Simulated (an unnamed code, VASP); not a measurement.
# Cross-check of CdF2 (Fm-3m) between VASP and the unnamed code, part 2 of 2

Aim: how closely do two programs agree when they are given the same cell, functional and k mesh? The cell is taken from a series of runs on this material, whose earlier steps may have relaxed, scaled, displaced or heated it; both programs get it as it stands.

VASP 6.6.1 and the unnamed code.

So far: The structure; VASP: relaxation of cell and atoms, LDA.

### 3. The unnamed code: relaxation of cell and atoms, LDA

Level of this step: the unnamed code beside VASP: Kohn-Sham DFT, plane waves, LDA (unnamed code).

The unnamed code runs on its default PAW (the set named soft_2) files.

The same cell, functional (in two slightly different forms), mesh and smearing now go to the unnamed code.

Input file input.yaml:

```yaml
crystal:
  lattice:
    - [0.0, 2.7005189, 2.7005189]
    - [2.7005189, 0.0, 2.7005189]
    - [2.7005189, 2.7005189, 0.0]
  atoms:
    - { symbol: Cd, position: [0.0, 0.0, 0.0] }
    - { symbol: F, position: [0.25, 0.25, 0.25] }
    - { symbol: F, position: [0.75, 0.75, 0.75] }
basis:
  ecutwfc: 420
  xc_grid: 2
hamiltonian:
  xc: lda
kpoints:
  mp_grid: { grid: [9, 9, 9] }
scf:
  occupations: { method: fermi_dirac, width: 0.01 }
  max_iter: 150
output:
  forces: true
  stress: true
relax:
  f_tol: 0.01
  max_steps: 60
  cell: {}
checkpoint:
  write: "../lda.run"
  compress: false
  write_wavefunctions: false
  write_every: 100000
```

Launch:

```sh
dft run input.yaml --threads 1 --pin off --max-ram 2355MiB --backend cpu --events-out ev --progress --plain --runs-dir out
```

Numbers of over 12 decimals in the logs are rounded to 6 here.

The program printed:

```text
Engine: dft, aarch64-unknown-linux-gnu
Pseudopotentials: kind: paw
Pseudopotential: Cd, paw, valence charge 20, recommended cutoff 420 eV (normal), Cd.paw
Pseudopotential: F, paw, valence charge 7, recommended cutoff 420 eV (normal), F.paw
Functional definition: SPW92
  exchange = slater_x
  correlation = pw_c
Crystal: 3 atoms, lattice volume = 39.389 Å³
Basis set: ecut = 420 eV, 749 PW (Γ), exchange–correlation on 54×54×54 points (8 copies of the dense FFT grid, shifted against one another)
Bands: 21, of which v1, the nominal top of the filled ones, is band 17 counted from 1 (16 counted from 0)
Symmetry: 48 space group operations
Space group: Fm-3m (ITA 225), of the structure as read, at distance tolerance 3.4e-5 Å
k-points: 35 of 729
Non-local potential: Cd, projectors of the file, l = 0: 3, l = 1: 2, l = 2: 2, l = 3: 1
Non-local potential: F, projectors of the file, l = 0: 2, l = 1: 2, l = 2: 1
PAW form: soft (Blöchl's): semilocal exchange-correlation on the pseudo side does not see the compensation charge
PAW frozen core: Cd, regenerated for the run's functional, and the local potential with it (the file was generated under x = pbe(κ = 0.804, μ = 0.219515), c = pbe(β = 0.066725))
PAW frozen core: F, regenerated for the run's functional, and the local potential with it (the file was generated under x = pbe(κ = 0.804, μ = 0.219515), c = pbe(β = 0.066725))
PAW one-centre angular grid: Cd, 590 points (default); XC on 64 Gauss nodes
PAW one-centre angular grid: F, 110 points (default); XC on 64 Gauss nodes
Initial density: superposition of atomic densities (neutral atoms: chi_scale 0, normalization atom), corrected by the library's trained network
Initial wavefunctions: pseudopotential atomic-orbital guess
Functional: x = slater, c = lda
SCF iter   1: F=—  HF=-9706.351673 eV  |F-HF|=—  |Δ(HF+E_count)|=         —  Δρ=2.37e-2  dr2=1.57e-1  ethr=1.77e-3  ⟨swp⟩=5.0  Hψ=3065  notcnv=0
preconditioner: auto → none  [insulator: Δε(μ)=2.527 eV  Ē_g=15.957 eV  σ=0.010 eV  W_gap=1.00  n_scr=14 (ndim 8)  ℏωp=30.2 eV  f_vac=0.126  D(μ)=0.00/eV (n_scr^D=0)  ε∞_Penn≈4.6]
SCF iter   2: F=—  HF=-9706.315269 eV  |F-HF|=—  |Δ(HF+E_count)|=   3.64e-2  Δρ=1.29e-2  dr2=3.34e-2  ethr=4.62e-4  ⟨swp⟩=2.0  Hψ=1610  notcnv=0
SCF iter   3: F=—  HF=-9706.304963 eV  |F-HF|=—  |Δ(HF+E_count)|=   1.03e-2  Δρ=2.03e-3  dr2=7.85e-4  ethr=9.84e-5  ⟨swp⟩=2.0  Hψ=1321  notcnv=0
SCF iter   4: F=—  HF=-9706.304717 eV  |F-HF|=—  |Δ(HF+E_count)|=   2.46e-4  Δρ=8.59e-4  dr2=9.28e-5  ethr=2.31e-6  ⟨swp⟩=1.4  Hψ=869  notcnv=0
SCF iter   5: F=—  HF=-9706.304669 eV  |F-HF|=—  |Δ(HF+E_count)|=   4.77e-5  Δρ=2.78e-5  dr2=1.49e-7  ethr=2.73e-7  ⟨swp⟩=2.0  Hψ=1190  notcnv=0
SCF iter   6: F=-9706.304669 eV  HF=-9706.304669 eV  |F-HF|=4.44e-10  |Δ(HF+E_count)|=   7.51e-9  Δρ=4.05e-6  dr2=2.88e-9  ethr=2.94e-10  ⟨swp⟩=4.0  Hψ=2294  notcnv=0
SCF 1 converged in 6 iterations: F = -9706.304669 eV  dr2 = 2.88e-9
  greatest PAW one-centre occupation: 1.000 electrons in one spin orbital (limit 2), on the Cd atom at site 0 (counted from 0), in its partial waves of l = 0
relax step   1: F+E_penalty+E_count = -9706.30466927 eV  Δ(F+E_penalty+E_count) = +0.000e0 eV  max|allowed force component| = 5.397e-18 eV/Å  Δτ_max = 0.0000 Å  P = -6.400 GPa  Ω = 39.389 Å³  (6 SCF iters, dr2 threshold 1.00e-7 eV, accepted)
[...]
relax step   2: F+E_penalty+E_count = -9706.36072581 eV  Δ(F+E_penalty+E_count) = -5.606e-2 eV  max|allowed force component| = 2.390e-17 eV/Å  Δτ_max = 0.0000 Å  P = +0.280 GPa  Ω = 37.219 Å³  energy of the carried Pulay correction = +1.239e-2 eV  (6 SCF iters, dr2 threshold 3.00e-7 eV, accepted)
[...]
relax step   3: F+E_penalty+E_count = -9706.36028885 eV  Δ(F+E_penalty+E_count) = +4.370e-4 eV  max|allowed force component| = 3.007e-17 eV/Å  Δτ_max = 0.0000 Å  P = -0.024 GPa  Ω = 37.305 Å³  energy of the carried Pulay correction = +1.189e-2 eV  (4 SCF iters, dr2 threshold 1.96e-7 eV, accepted)
[...]
relax step   4: F+E_penalty+E_count = -9706.35153760 eV  Δ(F+E_penalty+E_count) = +8.751e-3 eV  max|allowed force component| = 2.853e-17 eV/Å  Δτ_max = 0.0000 Å  P = -0.474 GPa  Ω = 37.305 Å³  stress off target by 4.74e-1 GPa  SCF on the basis re-selected at this cell (its energy is not comparable with the rows above)  (6 SCF iters)
[...]
relax step   5: F+E_penalty+E_count = -9706.35251029 eV  Δ(F+E_penalty+E_count) = -9.727e-4 eV  max|allowed force component| = 4.510e-17 eV/Å  Δτ_max = 0.0000 Å  P = -0.001 GPa  Ω = 37.171 Å³  energy of the carried Pulay correction = +7.742e-4 eV  (4 SCF iters, dr2 threshold 3.00e-7 eV, accepted)
[...]
relax step   6: F+E_penalty+E_count = -9706.35166585 eV  Δ(F+E_penalty+E_count) = +8.444e-4 eV  max|allowed force component| = 4.298e-17 eV/Å  Δτ_max = 0.0000 Å  P = -0.021 GPa  Ω = 37.171 Å³  stress off target by 2.12e-2 GPa  SCF on the basis re-selected at this cell (its energy is not comparable with the rows above)  (5 SCF iters)
basis re-selected at this cell: Δ(F+E_penalty+E_count) = +8.444e-4 eV, ΔP = -0.021 GPa vs the last step (what re-selecting the basis moved, of the pressure what is left beyond the Pulay correction that the steps carried, after the strain that the cell walked since its last selection, with what the two solves' SCF thresholds leave and, on support functions, any second-order correction that the steps lacked; it is no m [...]
SCF converged after 5 iterations
Free energy (F): -9706.351666 eV
Harris-Foulkes:  -9706.351666 eV  (|F-HF|=7.28e-12)
Internal energy: -9706.351666 eV  (E = F + TS)
E sigma→0 (E₀):  -9706.351666 eV
Fermi energy:    8.304444 eV
--- Per-component energies (eV) ---
  E_band       = -467.150591
  E_kinetic    = 916.395020
  E_local      = -4133.441195  (includes V_loc(G=0)·N_el)
  E_nonlocal   = 196.205530
  E_hartree    = 1828.192882
  E_xc         = -330.416298
  E_vxc        = -421.912345  (∫ρ·V_xc dr)
  E_paw        = -4325.765931  (= ΣΔE_a)
  E_vpaw       = -680.787647  (= ΣTr[D̂ρ^β])
  E_aug_tail   = 0.004108  (compensation charges beyond the density's cutoff)
  E_ewald      = -3858.518855
  E_core_change = 0.993072  (= ΣΔE_core)
  E_smearing   = -0.000000  (= −TS)
  E_closure    = -0.000000  (closes the sum)
  Σ components = -9706.351666   (vs F -9706.351666, Δ=0.00e0)
--- Forces (eV/Å), atoms counted from 1 ---
  atom   1  Cd     0.00000000    -0.00000000     0.00000000
  atom   2  F     -0.00000000    -0.00000000    -0.00000000
  atom   3  F      0.00000000     0.00000000     0.00000000
  max |Σ_I F_I| component: 8.10e-18 eV/Å
--- Stress (GPa, compression-positive) ---
       -0.021213      -0.000000      -0.000000
       -0.000000      -0.021213      -0.000000
        0.000000      -0.000000      -0.021213
  P = ⅓ Tr σ = -0.0212 GPa (-0.212 kbar)
--- Relaxed structure (4 steps of the walk, 4 accepted, 2 SCFs on fresh bases) ---
  F+E_penalty+E_count = -9706.35166585 eV   max|allowed force component| = 4.298e-17 eV/Å   (the final SCF, on the basis selected at the relaxed cell)
  cell:  # Å, volume = 37.1709 Å³
    - [0, 2.648853, 2.648853]
    - [2.648853, 0, 2.648853]
    - [2.648853, 2.648853, 0]
  atoms:
    - { symbol: Cd, position: [0, 0, 0] }
    - { symbol: F, position: [0.250000, 0.250000, 0.250000] }
    - { symbol: F, position: [0.750000, 0.750000, 0.750000] }
```

It took 7 s on 1 thread of Arm Neoverse V2, shared host; peak memory 0.3 GiB.

### 4. Comparison

Known differences besides the potentials themselves: the two LDA forms differ slightly; the data sets hold 34 valence electrons in the unnamed code (on its default PAW (the set named soft_2) files) and 26 in VASP; the cutoff is 420 eV in the unnamed code and 600 eV in VASP; VASP's log shows a relativistic correction to its local exchange, the unnamed code's none; the unnamed code adds a Pulay correction to the stress that steers its cell, VASP none. Total energies have different zeros and are not compared.

Compared:

```
                                         quantity  unnamed  VASP  difference
                                      volume (Å³)   37.17  37.45     -0.75 %
edge a after relaxation, in the typed setting (Å)   3.746  3.756     -0.25 %
```

### 5. Summary of results

```json
{
 "difference in volume (relaxation of cell and atoms, LDA)": "-0.75 %"
}
```

In words: The difference in volume is -0.75 % (relaxation of cell and atoms, LDA), within the 1.2 % picked in this series as the mark of a large difference, as far as the stopping tolerances let one tell. The data sets hold unlike numbers of valence electrons (34 in the unnamed code and 26 in VASP), so part of the differences may come from the potentials. How closely two codes agree says nothing of how well the functional describes the real material.

[Lines on the potential files, build, host, timing and source positions are cut from VASP's logs without a mark.]

[Logs are printed without paths, hosts, clocks, repeated set-up lines and the standing remarks that a program may print on its own settings, such as how far it seeks lower states.]

[Hosts, paths, dates, database ids (printed as entryN), source tags and the programs' standing remarks are cut or masked in the printed files.]

[VASP runs that did not converge can be left out without a line of their own.]
